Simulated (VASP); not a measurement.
# CsPbBr3: formation energy of a point defect, part 7 of 10

How easily does a point defect form in CsPbBr3? The host is relaxed first, then a supercell is run with and without the defect. The start is a cell from a database of measured crystal structures.

VASP 6.6.1, plane waves and PAW; the level of theory is named at each step.

So far. Step 6 (Reference B): The run ended after 8 ionic steps, 0.099 eV below its first step, once forces and stress met EDIFFG = -0.02. Step 6 (Reference B): Energy at zero smearing: -89.55452 eV.

## Step 9: Relaxing the defect, charge -1

Level of this step: LDA, spin-polarised, with small moments to start from; plane waves and PAW (Pb, Cs_sv, Br, B) (VASP).

This cell carries charge -1, set by NELECT and balanced by a uniform background.

INCAR reads:

```
SYSTEM = Cs8BPb8Br24
PREC = Normal
ENCUT = 320
EDIFF = 1E-05
NELM = 120
ISMEAR = 0
SIGMA = 0.05
LREAL = Auto
ALGO = Fast
GGA = CA
NELECT = 276
NBANDS = 168
ISPIN = 2
MAGMOM = 0 0 0 0 0 0 0 0 0 0 0.6 0 0 0 0 0 0 0 0 0 0 0 0 0 0 0 0 0 0 0 0 0 0.6 0.6 0 0 0 0 0 0 0.6
LORBIT = 11
LWAVE = True
LCHARG = .FALSE.
NCORE = 4
LASPH = .TRUE.
IBRION = 2
NSW = 50
ISIF = 2
EDIFFG = -0.03
POTIM = 0.4
MAXMIX = 40
ISYM = 0
```

POSCAR reads:

```
Cs8BPb8Br24
1.0
   11.5461367596      0.0000000000      0.0000000000
    0.0000000000     11.5461367596      0.0000000000
    0.0000000000      0.0000000000     11.5461367596
Pb Cs Br B
8 8 24 1
Direct
    0.2500000000      0.2500000000      0.2500000000
    0.2500000000      0.2500000000      0.7500000000
    0.2500000000      0.7500000000      0.2500000000
    0.2500000000      0.7500000000      0.7500000000
    0.7500000000      0.2500000000      0.2500000000
    0.7500000000      0.2500000000      0.7500000000
    0.7500000000      0.7500000000      0.2500000000
    0.7500000000      0.7500000000      0.7500000000
    0.0023474600      0.0002442700      0.9980681900
    0.0000000000      0.0000000000      0.5000000000
    0.9973767400      0.4994565100      0.9995862900
    0.0000000000      0.5000000000      0.5000000000
    0.5000000000      0.0000000000      0.0000000000
    0.5000000000      0.0000000000      0.5000000000
    0.5000000000      0.5000000000      0.0000000000
    0.5000000000      0.5000000000      0.5000000000
    0.2546811400      0.2534170000      0.0009285700
    0.2500000000      0.2500000000      0.5000000000
    0.2500000000      0.7500000000      0.0000000000
    0.2500000000      0.7500000000      0.5000000000
    0.7488660200      0.2469605400      0.0045193500
    0.7500000000      0.2500000000      0.5000000000
    0.7500000000      0.7500000000      0.0000000000
    0.7500000000      0.7500000000      0.5000000000
    0.2500000000      0.0000000000      0.2500000000
    0.2500000000      0.0000000000      0.7500000000
    0.2500000000      0.5000000000      0.2500000000
    0.2500000000      0.5000000000      0.7500000000
    0.7500000000      0.0000000000      0.2500000000
    0.7500000000      0.0000000000      0.7500000000
    0.7500000000      0.5000000000      0.2500000000
    0.7500000000      0.5000000000      0.7500000000
    0.0004183500      0.2484786400      0.2465151500
    0.9963584700      0.2513061100      0.7525715400
    0.0000000000      0.7500000000      0.2500000000
    0.0000000000      0.7500000000      0.7500000000
    0.5000000000      0.2500000000      0.2500000000
    0.5000000000      0.2500000000      0.7500000000
    0.5000000000      0.7500000000      0.2500000000
    0.5000000000      0.7500000000      0.7500000000
    0.0020463700      0.2521931500      0.0001964100
```

KPOINTS reads:

```
Automatic mesh
0
Gamma
1 1 1
0 0 0
```

Potentials, in the order of the species: Pb, Cs_sv, Br and B (LDA family, release 64).

On the command line:

```
$ mpirun -np 4 vasp_gam
```

The program printed:

```text
[... set-up lines as in an earlier step ...]
 entering main loop
       N       E                     dE             d eps       ncg     rms          rms(c)
DAV:   1     0.244003499469E+04    0.24400E+04   -0.90976E+04   672   0.977E+02
DAV:   2     0.255536534146E+03   -0.21845E+04   -0.21056E+04  1096   0.220E+02
DAV:   3    -0.126308678288E+03   -0.38185E+03   -0.37712E+03   800   0.102E+02
DAV:   4    -0.140591564452E+03   -0.14283E+02   -0.14245E+02   760   0.221E+01
DAV:   5    -0.140864528286E+03   -0.27296E+00   -0.27281E+00   808   0.315E+00BRMIX: very serious problems
 the old and the new charge density differ
 old charge density:   275.00000 new  276.00001
    0.403E+01
RMM:   6    -0.137085728244E+03    0.37788E+01   -0.90899E+00   672   0.376E+00    0.269E+01
RMM:   7    -0.137135559495E+03   -0.49831E-01   -0.10419E+01   688   0.359E+00    0.145E+01
RMM:   8    -0.135786440275E+03    0.13491E+01   -0.22541E+00   685   0.179E+00    0.622E+00
RMM:   9    -0.135932982506E+03   -0.14654E+00   -0.39228E-01   672   0.960E-01    0.674E+00
[...]
RMM:  23    -0.135511999753E+03   -0.78350E-04   -0.21953E-05   396   0.892E-03    0.168E-01
RMM:  24    -0.135511955913E+03    0.43840E-04   -0.44703E-06   345   0.349E-03    0.968E-02
RMM:  25    -0.135511955915E+03   -0.12278E-08   -0.71635E-06   329   0.304E-03
   1 F= -.13551196E+03 E0= -.13547196E+03  d E =-.135512E+03  mag=     0.1882
[... from here on, the cycles between the ionic steps are left out ...]
   2 F= -.13559300E+03 E0= -.13555303E+03  d E =-.810410E-01  mag=     0.3422
   5 F= -.13595544E+03 E0= -.13591309E+03  d E =-.104955E+00  mag=     0.4725
   9 F= -.13609744E+03 E0= -.13606181E+03  d E =-.890313E-01  mag=    -1.2405
  13 F= -.13639831E+03 E0= -.13636801E+03  d E =-.130278E+00  mag=     0.8983
  17 F= -.13732569E+03 E0= -.13731212E+03  d E =-.927373E+00  mag=     1.8773
  21 F= -.13824251E+03 E0= -.13823135E+03  d E =-.182546E+00  mag=     1.5720
  25 F= -.13874173E+03 E0= -.13872683E+03  d E =-.268983E+00  mag=     1.0188
  29 F= -.13914246E+03 E0= -.13913426E+03  d E =-.213579E+00  mag=     0.1089
  33 F= -.13938954E+03 E0= -.13938953E+03  d E =-.247080E+00  mag=     0.0000
  37 F= -.13994405E+03 E0= -.13994405E+03  d E =-.200346E+00  mag=     0.0006
  41 F= -.14053937E+03 E0= -.14053937E+03  d E =-.256930E+00  mag=     0.0002
  45 F= -.14076608E+03 E0= -.14076608E+03  d E =-.217864E+00  mag=    -0.0001
  49 F= -.14094279E+03 E0= -.14094279E+03  d E =-.491177E-01  mag=    -0.0001
  50 F= -.14103602E+03 E0= -.14103602E+03  d E =-.142354E+00  mag=     0.0000
[...]
opt :   9.4387  next Energy=  -140.965828 (dE=-0.722E-01)
 writing wavefunctions
```

Run time: 33 min. Hardware: 4 MPI ranks of AMD EPYC 7R43, shared host; peak memory 0.84 GiB.

OUTCAR, selected parts (step 9):

```text
 ion  position               nearest neighbor table
   1  0.250  0.250  0.250-  17 2.88  33 2.88  25 2.89  27 2.89  18 2.89  37 2.89
   2  0.250  0.250  0.750-  18 2.89  26 2.89  28 2.89  38 2.89  17 2.90  34 2.93
   3  0.250  0.750  0.250-  19 2.89  20 2.89  25 2.89  27 2.89  35 2.89  39 2.89
   4  0.250  0.750  0.750-  19 2.89  20 2.89  26 2.89  28 2.89  36 2.89  40 2.89
   5  0.750  0.250  0.250-  21 2.83  22 2.89  29 2.89  31 2.89  37 2.89  33 2.89
   6  0.750  0.250  0.750-  34 2.84  30 2.89  32 2.89  22 2.89  38 2.89  21 2.94
   7  0.750  0.750  0.250-  23 2.89  24 2.89  29 2.89  31 2.89  35 2.89  39 2.89
   8  0.750  0.750  0.750-  23 2.89  24 2.89  30 2.89  32 2.89  36 2.89  40 2.89
   9  0.002  0.000  0.998-
  10  0.000  0.000  0.500-
  11  0.997  0.499  1.000-
  12  0.000  0.500  0.500-
  13  0.500  0.000  0.000-
  14  0.500  0.000  0.500-
  15  0.500  0.500  0.000-
[...]
40  0.500  0.750  0.750-   4 2.89   8 2.89
  41  0.002  0.252  0.000-

 spin component 1
 k-point     1 :       0.0000    0.0000    0.0000
  band No.  band energies     occupation
    ...
    135       0.0078      1.00000
    136       0.1330      1.00000
    137       1.4313      1.00000
    138       1.9960      1.00000
    139       2.7854      0.00000
    140       2.8274      0.00000
    141       2.9055      0.00000
    142       3.0135      0.00000
    143       3.0519      0.00000
    144       3.0640      0.00000
    ...

 spin component 2
 k-point     1 :       0.0000    0.0000    0.0000
  band No.  band energies     occupation
    ...
    134      -0.0642      1.00000
    135       0.0078      1.00000
    136       0.1330      1.00000
    137       1.4313      1.00000
    138       1.9960      1.00000
    139       2.7854      0.00000
    140       2.8274      0.00000
    141       2.9055      0.00000
    142       3.0135      0.00000
    143       3.0519      0.00000
    ...

  Total        0.1757686      1.9232424      4.8959585      0.1856492     -0.5423670      1.0493701
  in kB        0.1829540      2.0018638      5.0961032      0.1932385     -0.5645388      1.0922679
  external PRESSURE =       2.4269737 kB  Pullay stress =       0.0000000 kB

 POSITION                                       TOTAL-FORCE (eV/Angst)
 -----------------------------------------------------------------------------------
      3.91853      2.82319      3.48744        -0.029454      0.000450     -0.004943
      2.83833      3.03115      8.84134        -0.083463      0.123030      0.020916
      2.91469      8.73931      3.26765         0.013585     -0.002951     -0.126702
      2.76327      8.50178      8.79040         0.044708     -0.126702      0.049169
      7.40286      2.84805      3.53314         0.119756     -0.052236      0.044215
      8.91048      2.96214      8.70728         0.083157      0.002676      0.177926
      8.42256      8.52658      3.07403         0.070233      0.099587     -0.090550
      8.56377      8.69328      8.75355         0.030513     -0.064292      0.116944
      0.32857     11.18457      0.05329        -0.000677     -0.048195     -0.009007
     11.38554     11.43691      5.36224        -0.099062      0.022647      0.052229
      0.10769      6.01110      0.41519        -0.011211      0.080450     -0.008863
      0.24978      5.62827      5.65552         0.070891     -0.036811     -0.047997
      5.73653     11.11461     11.44551         0.024622     -0.034837      0.016570
      5.64469      0.23228      6.28075        -0.026781      0.106848     -0.007255
[...]
-----------------------------------------------------------------------------------
    total drift:                               -0.011400      0.034169     -0.012117

  FREE ENERGIE OF THE ION-ELECTRON SYSTEM (eV)
  ---------------------------------------------------
  free  energy   TOTEN  =      -141.0360216015 eV

  energy  without entropy=     -141.0360216015  energy(sigma->0) =     -141.03602160

 magnetization (x)
# of ion       s       p       d       tot
------------------------------------------
    1        0.000   0.000  -0.000   0.000
    2       -0.000   0.000   0.000   0.000
    3        0.000   0.000   0.000   0.000
    4        0.000   0.000   0.000   0.000
    5        0.000  -0.000  -0.000  -0.000
    6       -0.000  -0.000  -0.000  -0.000
    7        0.000   0.000  -0.000   0.000
    8        0.000   0.000   0.000   0.000
    9        0.000  -0.000   0.000   0.000
   10        0.000   0.000   0.000   0.000
   11        0.000  -0.000   0.000  -0.000
   12        0.000  -0.000   0.000   0.000
   13        0.000  -0.000   0.000   0.000
[...]
--------------------------------------------------
tot          0.000  -0.000   0.000   0.000

[... 5 parts as in an earlier step ...]

[... 5 further parts left out ...]
[key lines of the parts left out:]
E-fermi :   2.2620
```

The steps of the relaxation (22 of 50):

```
step  energy less that of the first step (eV)  largest force (eV/Å)
   1                                   0.0000                0.9894
   3                                  -0.2532                0.5381
   6                                  -0.4910                0.2764
   8                                  -0.5643                0.2435
  10                                  -0.6510                0.3389
  13                                  -0.8864                1.3773
  15                                  -1.4105                0.8343
  17                                  -1.8137                1.3858
  20                                  -2.5480                0.6206
  22                                  -2.9503                0.4503
  24                                  -3.1391                0.3442
  27                                  -3.4169                0.5245
  29                                  -3.6305                0.3930
  31                                  -3.8599                0.4228
  34                                  -4.0488                0.4237
  36                                  -4.3325                0.7709
  38                                  -4.6049                0.4929
  41                                  -5.0274                0.6570
  43                                  -5.1381                0.4667
  45                                  -5.2541                0.4523
  48                                  -5.3817                0.6458
  50                                  -5.5241                0.4208
```

The atoms that moved most (Å):

```
atom      dx      dy      dz  length
Br37   0.022  -0.203  -1.624   1.637
Br34   0.138   1.447   0.173   1.464
 Pb5  -1.257  -0.038   0.647   1.414
 Pb1   1.032  -0.063   0.601   1.196
Br28   0.872  -0.129  -0.692   1.121
Br20  -0.020   1.066   0.184   1.082
Br29  -0.988  -0.130   0.381   1.067
 B41  -0.615   0.024   0.871   1.067
```

The run used up its steps with a largest force of 0.42 eV/Å at its last finished step, so it is continued.

[end of part 7 of 10]

[Lines on the potential files, build, host, timing and source positions are cut from VASP's logs without a mark.]

[Logs are printed without paths, hosts, clocks, repeated set-up lines and the standing remarks that a program may print on its own settings, such as how far it seeks lower states.]

[Hosts, paths, dates, database ids (printed as entryN), source tags and the programs' standing remarks are cut or masked in the printed files.]

[In band tables of VASP the shares of atoms and orbitals are scaled to a sum of 1 inside the atoms' spheres.]

[Runs that stopped without an error message from VASP are left out.]
